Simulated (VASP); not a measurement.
# ZrCuGeAs (P4/nmm) in VASP: further runs

Runs on ZrCuGeAs. Level: PBEsol. Tasks: single point.

Everything below comes from runs of VASP 6.6.1. Logs are shortened: lines on timing, memory, paths and dates and some standing lists are left out, and cuts for length are marked.

### 1 The cell of the first run

It takes space group P4/nmm (No. 129, tetragonal). The conventional cell has a = 3.718 Å, b = 3.718 Å, c = 9.636 Å, α = 90.00°, β = 90.00°, γ = 90.00°. Zr (site symmetry 4mm) has 4 As at 2.80 Å and 4 Ge at 2.87 Å and 4 Cu at 3.22 Å and 4 Zr at 3.72 Å within 3.8 Å. Within 3.3 Å of Cu (site symmetry -4m2) lie 4 As at 2.50 Å and 4 Cu at 2.63 Å and 4 Zr at 3.22 Å. Within 3.5 Å of Ge (site symmetry -4m2) lie 4 Ge at 2.63 Å and 4 Zr at 2.87 Å. As (site symmetry 4mm) has 4 Cu at 2.50 Å and 4 Zr at 2.80 Å within 3.3 Å.

### 2 Single point, PBEsol

INCAR

```
  PREC = Accurate
  ENCUT = 520
  EDIFF = 1E-6
  ISMEAR = 0
  SIGMA = 0.1
  LREAL = False
  LASPH = True
  NELM = 100
  ALGO = Normal
  ISIF = 2
  LWAVE = False
  LCHARG = False
  GGA = PS
  NBANDS = 52
```

KPOINTS

```
regular mesh
0
Gamma
  6 6 2
```

POSCAR

```
ZrCuGeAs
1.0
    3.7181852700      0.0000000000      0.0000000000
    0.0000000000      3.7181852700      0.0000000000
    0.0000000000      0.0000000000      9.6363950200
Zr Cu Ge As
2 2 2 2
Direct
    0.0000000000      0.5000000000      0.7734379300
    0.5000000000      0.0000000000      0.2265620700
    0.0000000000      0.0000000000      0.5000000000
    0.5000000000      0.5000000000      0.5000000000
    0.0000000000      0.0000000000      0.0000000000
    0.5000000000      0.5000000000      0.0000000000
    0.0000000000      0.5000000000      0.3260071500
    0.5000000000      0.0000000000      0.6739928500
```

Potentials or basis: VASP PAW PBE potentials, release 64 (Zr_sv, Cu, Ge_d, As).

Launch:

```sh
$ cat potpaw_PBE.64/Zr_sv/POTCAR potpaw_PBE.64/Cu/POTCAR potpaw_PBE.64/Ge_d/POTCAR potpaw_PBE.64/As/POTCAR > POTCAR
$ mpirun -np 1 vasp_std > vasp.out
```

OUTCAR:

```text
PREC = Accurate
   ENCUT = 520
   EDIFF = 1E-6
   ISMEAR = 0
   LREAL = False
   LASPH = True
   NELM = 100
   ISIF = 2
   GGA = PS

 ion  position               nearest neighbor table
   1  0.000  0.500  0.773-   8 2.80   8 2.80   8 2.80   8 2.80   6 2.87   6 2.87   5 2.87   5 2.87
                             4 3.22   3 3.22   4 3.22   3 3.22
   2  0.500  0.000  0.227-   7 2.80   7 2.80   7 2.80   7 2.80   6 2.87   5 2.87   5 2.87   6 2.87
                             3 3.22   4 3.22   4 3.22   3 3.22
   3  0.000  0.000  0.500-   7 2.50   8 2.50   7 2.50   8 2.50   4 2.63   4 2.63   4 2.63   4 2.63
                             2 3.22   1 3.22   2 3.22   1 3.22
   4  0.500  0.500  0.500-   7 2.50   8 2.50   8 2.50   7 2.50   3 2.63   3 2.63   3 2.63   3 2.63
                             1 3.22   2 3.22   2 3.22   1 3.22
   5  0.000  0.000  0.000-   6 2.63   6 2.63   6 2.63   6 2.63   2 2.87   2 2.87   1 2.87   1 2.87

   6  0.500  0.500  0.000-   5 2.63   5 2.63   5 2.63   5 2.63   2 2.87   1 2.87   1 2.87   2 2.87

   7  0.000  0.500  0.326-   3 2.50   4 2.50   3 2.50   4 2.50   2 2.80   2 2.80   2 2.80   2 2.80

   8  0.500  0.000  0.674-   3 2.50   4 2.50   4 2.50   3 2.50   1 2.80   1 2.80   1 2.80   1 2.80

  LATTYP: Found a simple tetragonal cell.
 ALAT       =     3.7181852700
 C/A-ratio  =     2.5916930761

  Lattice vectors:

 A1 = (   3.7181852700,   0.0000000000,   0.0000000000)
 A2 = (   0.0000000000,   3.7181852700,   0.0000000000)
 A3 = (   0.0000000000,   0.0000000000,   9.6363950200)

Analysis of symmetry for initial positions (statically):
=====================================================================
 Subroutine PRICEL returns:
 Original cell was already a primitive cell.

 Routine SETGRP: Setting up the symmetry group for a
 simple tetragonal supercell.

 Subroutine GETGRP returns: Found 16 space group operations
 (whereof  8 operations were pure point group operations)
 out of a pool of 16 trial point group operations.

The static configuration has the point symmetry D_2d.
 The point group associated with its full space group is D_4h.

Analysis of symmetry for dynamics (positions and initial velocities):
=====================================================================
 Subroutine PRICEL returns:
 Original cell was already a primitive cell.

 Routine SETGRP: Setting up the symmetry group for a
 simple tetragonal supercell.

 Subroutine GETGRP returns: Found 16 space group operations
 (whereof  8 operations were pure point group operations)
 out of a pool of 16 trial point group operations.

The dynamic configuration has the point symmetry D_2d.
 The point group associated with its full space group is D_4h.

 Subroutine INISYM returns: Found 16 space group operations
 (whereof  8 operations are pure point group operations),
 and found     1 'primitive' translations

----------------------------------------------------------------------------------------

                                     Primitive cell

  volume of cell :     133.2222

  direct lattice vectors                    reciprocal lattice vectors
     3.718185270  0.000000000  0.000000000     0.268948406  0.000000000  0.000000000
     0.000000000  3.718185270  0.000000000     0.000000000  0.268948406  0.000000000
     0.000000000  0.000000000  9.636395020     0.000000000  0.000000000  0.103773247

  length of vectors
     3.718185270  3.718185270  9.636395020     0.268948406  0.268948406  0.103773247

  position of ions in fractional coordinates (direct lattice)
     0.000000000  0.500000000  0.773437930
     0.500000000  0.000000000  0.226562070
     0.000000000  0.000000000  0.500000000
     0.500000000  0.500000000  0.500000000
     0.000000000  0.000000000  0.000000000
     0.500000000  0.500000000  0.000000000
     0.000000000  0.500000000  0.326007150
     0.500000000  0.000000000  0.673992850

  ion indices of the primitive-cell ions
   primitive index   ion index
                 1           1
                 2           2
                 3           3
                 4           4
                 5           5
                 6           6
                 7           7
                 8           8

----------------------------------------------------------------------------------------

 KPOINTS: regular mesh

Automatic generation of k-mesh.
 Grid dimensions read from file:
 generate k-points for:    6    6    2

 Generating k-lattice:

  Cartesian coordinates                     Fractional coordinates (reciprocal lattice)
     0.044824734  0.000000000  0.000000000     0.166666667  0.000000000  0.000000000
     0.000000000  0.044824734  0.000000000     0.000000000  0.166666667  0.000000000
     0.000000000  0.000000000  0.051886623     0.000000000  0.000000000  0.500000000

  Length of vectors
     0.044824734  0.044824734  0.051886623

  Shift w.r.t. Gamma in fractional coordinates (k-lattice)
     0.000000000  0.000000000  0.000000000

 Subroutine IBZKPT returns following result:
 ===========================================

 Found     20 irreducible k-points:

 Following reciprocal coordinates:
            Coordinates               Weight
  0.000000  0.000000  0.000000      1.000000
  0.166667  0.000000  0.000000      4.000000
  0.333333  0.000000  0.000000      4.000000
  0.500000  0.000000  0.000000      2.000000
  0.166667  0.166667  0.000000      4.000000
  0.333333  0.166667  0.000000      8.000000
[... 12 lines left out ...]
  0.500000  0.333333  0.500000      4.000000
  0.500000  0.500000  0.500000      1.000000
   k-points           NKPTS =     20   k-points in BZ     NKDIM =     20   number of bands    NBANDS=     52
   number of dos      NEDOS =    301   number of ions     NIONS =      8
   total plane-waves  NPLWV =  56448
   dimension x,y,z NGX =    28 NGY =   28 NGZ =   72
   dimension x,y,z NGXF=    56 NGYF=   56 NGZF=  144
   ions per type =               2   2   2   2
   NGX,Y,Z   is equivalent  to a cutoff of  12.52, 12.52, 12.42 a.u.
   NGXF,Y,Z  is equivalent  to a cutoff of  25.04, 25.04, 24.84 a.u.
 SYSTEM =  unknown system
   PREC   = accura    normal or accurate (medium, high low for compatibility)
   ISTART =      0    job   : 0-new  1-cont  2-samecut
   ICHARG =      2    charge: 1-file 2-atom 10-const
   ISPIN  =      1    spin polarized calculation?
   LNONCOLLINEAR =      F non collinear calculations
   LSORBIT =      F    spin-orbit coupling
   LASPH  =      T    aspherical Exc in radial PAW
   ENCUT  =  520.0 eV  38.22 Ry    6.18 a.u.   6.91  6.91 17.92*2*pi/ulx,y,z
   NELM   =    100;   NELMIN=  2; NELMDL= -5     # of ELM steps
   EDIFF  = 0.1E-05   stopping-criterion for ELM
   LREAL  =      F    real-space projection
   EDIFFG = 0.1E-04   stopping-criterion for IOM
   NSW    =      0    number of steps for IOM
   IBRION =     -1    ionic relax: 0-MD 1-quasi-New 2-CG
   NFREE  =      0    steps in history (QN), initial steepest desc. (CG)
   ISIF   =      2    stress and relaxation
   ISYM   =      2    0-nonsym 1-usesym 2-fastsym
   POTIM  = 0.5000    time-step for ionic-motion
   TEBEG  =    0.0;   TEEND  =   0.0 temperature during run
   PSTRESS=    0.0 pullay stress
   NELECT =      84.0000    total number of electrons
   NUPDOWN=      -1.0000    fix difference up-down
   EMIN   =  10.00;   EMAX   =-10.00  energy-range for DOS
   EFERMI =   0.00;   METHOD = LEGACY
   ISMEAR =     0;   SIGMA  =   0.10  broadening in eV -4-tet -1-fermi 0-gaus
   EFERMI_NEDOS =   21; number of points for ismear=-14 and -15
   IALGO  =     38    algorithm
   IMIX   =      4    mixing-type and parameters
     AMIX     =   0.40;   BMIX     =  1.00
     AMIX_MAG =   1.60;   BMIX_MAG =  1.00
  volume/ion in A,a.u.               =      16.65       112.38
  Fermi-wavevector in a.u.,A,eV,Ry     =   1.403812  2.652821 26.812851  1.970689
  Thomas-Fermi vector in A             =   2.526437
   LORBIT       =      0    0 simple, 1 ext, 2 COOP (PROOUT), +10 PAW based schemes
   GGA     = PS    functional components
   LHFCALC =     F    Hartree Fock is set to
   AEXX    =    0.0000 exact exchange contribution
   IVDW    =     0    specifies the selected vdW correction
   LEPSILON=     F    determine dielectric tensor
   LRPA    =     F    only Hartree local field effects (RPA)
 non-spin polarized calculation
 Gauss-broadening in eV      SIGMA  =   0.10
  energy-cutoff  :      520.00
  volume of cell :      133.22
 maximum number of plane-waves:      3608
 NGX is ok and might be reduce to    28
   NGX = 13   NGY = 13   NGZ = 35

 number of electron      84.0000022 magnetization

 Free energy of the ion-electron system (eV)
  ---------------------------------------------------
  ext. energy  EPLUGINS =         0.00000000
  ---------------------------------------------------
  free energy    TOTEN  =       -52.12564882 eV

  energy without entropy =      -52.10958981  energy(sigma->0) =      -52.11761932

 E-fermi :   8.6407     XC(G=0): -11.8430

 val. band max:        8.6380373586   @ k =   0.3333   0.1667   0.0000
 cond. band min:       8.6535450486   @ k =   0.3333   0.0000   0.5000
 fundamental gap:      0.0155076901
 Fermi energy:         8.6407196778

 k-point     1 :       0.0000    0.0000    0.0000
  band No.  band energies     occupation
      1     -40.5562      2.00000
      2     -40.5559      2.00000
      3     -18.6845      2.00000
      4     -18.6723      2.00000
      5     -18.6043      2.00000
      6     -18.6043      2.00000
[... 44 lines left out ...]
     51      12.4210      0.00000
     52      12.7748      0.00000

 k-point     2 :       0.1667    0.0000    0.0000
  band No.  band energies     occupation
      1     -40.5541      2.00000
      2     -40.5539      2.00000
      3     -18.6793      2.00000
      4     -18.6694      2.00000
      5     -18.6440      2.00000
      6     -18.6410      2.00000
[... 44 lines left out ...]
     51      11.7600      0.00000
     52      12.6534      0.00000
[... 933 lines left out ...]
     51      12.6870      0.00000
     52      12.6960      0.00000

 k-point    20 :       0.5000    0.5000    0.5000
  band No.  band energies     occupation
      1     -40.5400      2.00000
      2     -40.5400      2.00000
      3     -18.7330      2.00000
      4     -18.7330      2.00000
      5     -18.7274      2.00000
      6     -18.7274      2.00000
[... 44 lines left out ...]
     51      11.9686      0.00000
     52      11.9686      0.00000

------------------------ aborting loop because EDIFF is reached ----------------------------------------

  FORCE on cell =-STRESS in cart. coord.  units (eV):
  Direction    XX          YY          ZZ          XY          YZ          ZX
  --------------------------------------------------------------------------------------
  -------------------------------------------------------------------------------------
  Total       -2.1356671     -2.1356671     -2.8254147      0.0000000      0.0000000      0.0000000
  in kB      -25.6842861    -25.6842861    -33.9794335      0.0000000      0.0000000      0.0000000
  external PRESSURE =     -28.4493353 kB  Pullay stress =       0.0000000 kB

 VOLUME and BASIS-vectors are now :
 -----------------------------------------------------------------------------
  energy-cutoff  :      520.00
  volume of cell :      133.22
      direct lattice vectors                 reciprocal lattice vectors
     3.718185270  0.000000000  0.000000000     0.268948406  0.000000000  0.000000000
     0.000000000  3.718185270  0.000000000     0.000000000  0.268948406  0.000000000
     0.000000000  0.000000000  9.636395020     0.000000000  0.000000000  0.103773247

 POSITION                                       TOTAL-FORCE (eV/Angst)
 -----------------------------------------------------------------------------------
      0.00000      1.85909      7.45315        -0.000000     -0.000000     -0.235453
      1.85909      0.00000      2.18324        -0.000000     -0.000000      0.235453
      0.00000      0.00000      4.81820         0.000000     -0.000000      0.000000
      1.85909      1.85909      4.81820        -0.000000      0.000000      0.000000
      0.00000      0.00000      0.00000         0.000000     -0.000000      0.000000
      1.85909      1.85909      0.00000        -0.000000      0.000000      0.000000
      0.00000      1.85909      3.14153        -0.000000      0.000000     -0.216699
      1.85909      0.00000      6.49486        -0.000000     -0.000000      0.216699
 -----------------------------------------------------------------------------------
    total drift:                                0.000000      0.000000      0.000000

  FREE ENERGIE OF THE ION-ELECTRON SYSTEM (eV)
  ---------------------------------------------------
  free  energy   TOTEN  =       -52.1256488216 eV

  energy  without entropy=      -52.1095898128  energy(sigma->0) =      -52.11761932
```

Wall time 3.6 min (1 thread of Intel Xeon Platinum 8488C (Sapphire Rapids), shared host); peak memory 0.3 GiB.

What came out:

```yaml
Free_energy: -52.1256 eV
Pressure: -2.8 GPa
Largest_force: 0.235 eV/Å
Band_gap_on_the_k_mesh: zero (bands 42 and 43 overlap by 0.34 eV)
```

Forces in eV/Å, atoms in the order of the input:
```
Zr   0.000  0.000 -0.235
Zr   0.000  0.000  0.235
Cu   0.000  0.000  0.000
Cu   0.000  0.000  0.000
Ge   0.000  0.000  0.000
Ge   0.000  0.000  0.000
As   0.000  0.000 -0.217
As   0.000  0.000  0.217
```

Caveat: the PAW data sets were made with another functional, which shifts forces and pressure a little.

### 3 Single point, PBEsol

This run uses another cell than the first one, of 16.18 Å³/atom.

INCAR

```
SYSTEM = ZrCuGeAs
PREC = Accurate ; ENCUT = 520
EDIFF = 1E-6 ; ISMEAR = 0
SIGMA = 0.1 ; LREAL = .FALSE.
LASPH = .TRUE. ; NELM = 60
ALGO = Normal ; ISIF = 2
LWAVE = .FALSE. ; LCHARG = .FALSE.
GGA = PS ; NBANDS = 52
```

KPOINTS

```
regular mesh
0
G
  10 10 4
  0 0 0
```

POSCAR

```
ZrCuGeAs
1.0
    3.6967866166      0.0000000000      0.0000000000
    0.0000000000      3.6967866166      0.0000000000
    0.0000000000      0.0000000000      9.4694408027
Zr Cu Ge As
2 2 2 2
Direct
    0.0000000000      0.5000000000      0.7702442903
    0.5000000000      0.0000000000      0.2297557097
    0.0000000000      0.0000000000      0.5000000000
    0.5000000000      0.5000000000      0.5000000000
    0.0000000000      0.0000000000      0.0000000000
    0.5000000000      0.5000000000      0.0000000000
    0.0000000000      0.5000000000      0.3240706688
    0.5000000000      0.0000000000      0.6759293312
```

Potentials or basis: VASP PAW PBE potentials, release 64 (Zr_sv, Cu, Ge_d, As).

Launch:

```sh
$ cat potpaw_PBE.64/Zr_sv/POTCAR potpaw_PBE.64/Cu/POTCAR potpaw_PBE.64/Ge_d/POTCAR potpaw_PBE.64/As/POTCAR > POTCAR
$ mpirun -np 1 vasp_std > vasp.out
```

Run time: 8.9 min. Hardware: 1 thread of Intel Xeon Platinum 8488C (Sapphire Rapids), shared host; peak memory 0.5 GiB.

It converged, with:

* Free energy: -52.2113 eV
* Pressure: 0.4 GPa
* Largest force: 0.033 eV/Å
* Band gap on the k mesh: zero (bands 42 and 43 overlap by 0.33 eV)

Forces in eV/Å, atoms in the order of the input:
```
Zr   0.000  0.000  0.017
Zr   0.000  0.000 -0.017
Cu   0.000  0.000  0.000
Cu   0.000  0.000  0.000
Ge   0.000  0.000  0.000
Ge   0.000  0.000  0.000
As   0.000  0.000 -0.033
As   0.000  0.000  0.033
```

Levels at points of the mesh, in eV from the Fermi level:
| k point | band 40 | band 41 | band 42 | band 43 | band 44 | band 45 |
| --- | --- | --- | --- | --- | --- | --- |
| (0.00, 0.00, 0.00) | -1.92 | -0.40 | -0.40 | 0.04 | 1.36 | 1.37 |
| (0.50, 0.00, 0.00) | -2.16 | -0.38 | -0.38 | 0.06 | 0.06 | 2.22 |
| (0.50, 0.50, 0.00) | -2.16 | -2.15 | -2.15 | 2.01 | 2.01 | 2.83 |
| (0.00, 0.00, 0.50) | -1.92 | -0.27 | -0.27 | -0.22 | 1.34 | 1.40 |
| (0.50, 0.00, 0.50) | -1.19 | -0.20 | -0.20 | 0.16 | 0.16 | 2.26 |
| (0.50, 0.50, 0.50) | -2.19 | -2.14 | -2.14 | 0.91 | 0.91 | 2.91 |

Caveat: the PAW data sets were made with another functional, which shifts forces and pressure a little.

The gap in the log of VASP goes by the Fermi energy; the results here count the filled bands.